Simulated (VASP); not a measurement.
# VASP inputs for YSF (strained database structure)

INCAR

```
SIGMA = 0.02
NELM = 120
LASPH = .TRUE.
ISMEAR = -1
ENCUT = 520
NSW = 0
ISIF = 2
PREC = Accurate
GGA = PE
NBANDS = 33
EDIFF = 1E-7
LCHARG = .FALSE.
LWAVE = .FALSE.
LREAL = .FALSE.
IBRION = -1
```

KPOINTS

```
KPOINTS created by Atomic Simulation Environment
0
Gamma
8 8 4
0 0 0
```

KPOINTS_OPT

```
special points
6
Reciprocal
0.0000000000 0.0000000000 0.0000000000 1
0.0000000000 0.5000000000 0.0000000000 1
0.5000000000 0.5000000000 0.0000000000 1
0.0000000000 0.0000000000 0.5000000000 1
0.0000000000 0.5000000000 0.5000000000 1
0.5000000000 0.5000000000 0.5000000000 1
```

POSCAR

```
Y  S  F
 1.0000000000000000
     3.9814665277999999    0.0000000000000000    0.0000000000000000
     0.0000000000000000    3.7771241133000002    0.0000000000000000
     0.0000000000000000    0.0000000000000000    6.8196709383999998
 Y   S   F
   2   2   2
Cartesian
  0.0000000000000000  1.8885620566499999  1.5586755249000892
  1.9907332638999999  0.0000000000000000  5.2609954134999084
  0.0000000000000000  1.8885620566499999  4.4162944864079163
  1.9907332638999999 -0.0000000000000000  2.4033764519920826
 -0.0000000000000000 -0.0000000000000000  0.0482838964228651
  1.9907332638999999  1.8885620566499999 -0.0482838964228651
```

VASP ran with the recommended PBE PAW datasets (48 valence electrons in the cell).

**Question.** Estimate the main results of this run.

**Answer.** gap between bands v and c 1.34 eV; least direct gap 1.34 eV; pressure -3.6 GPa; largest force 0.16 eV/Å.

Band v is the last that the valence electrons fill when counted band by band, and c is the next. Levels in eV from the top of v:

```json
{"point": "Γ", "v−1": "-0.32", "v": "0.00", "c": "1.34", "c+1": "3.00"}
{"point": "X", "v−1": "-1.15", "v": "-1.15", "c": "3.37", "c+1": "3.37"}
{"point": "M", "v−1": "-1.22", "v": "-1.22", "c": "4.27", "c+1": "4.27"}
{"point": "Z", "v−1": "-0.37", "v": "-0.05", "c": "1.91", "c+1": "2.28"}
{"point": "R", "v−1": "-0.95", "v": "-0.95", "c": "3.68", "c+1": "3.68"}
{"point": "A", "v−1": "-1.30", "v": "-1.30", "c": "4.33", "c+1": "4.33"}
```

Timing: the PBE single point behind this (6 atoms in its input) took 4.7 min of wall time on one MPI rank of Intel Xeon Platinum 8488C. Command: `mpirun -np 1 vasp_std`. The host was shared, so the time is rough.
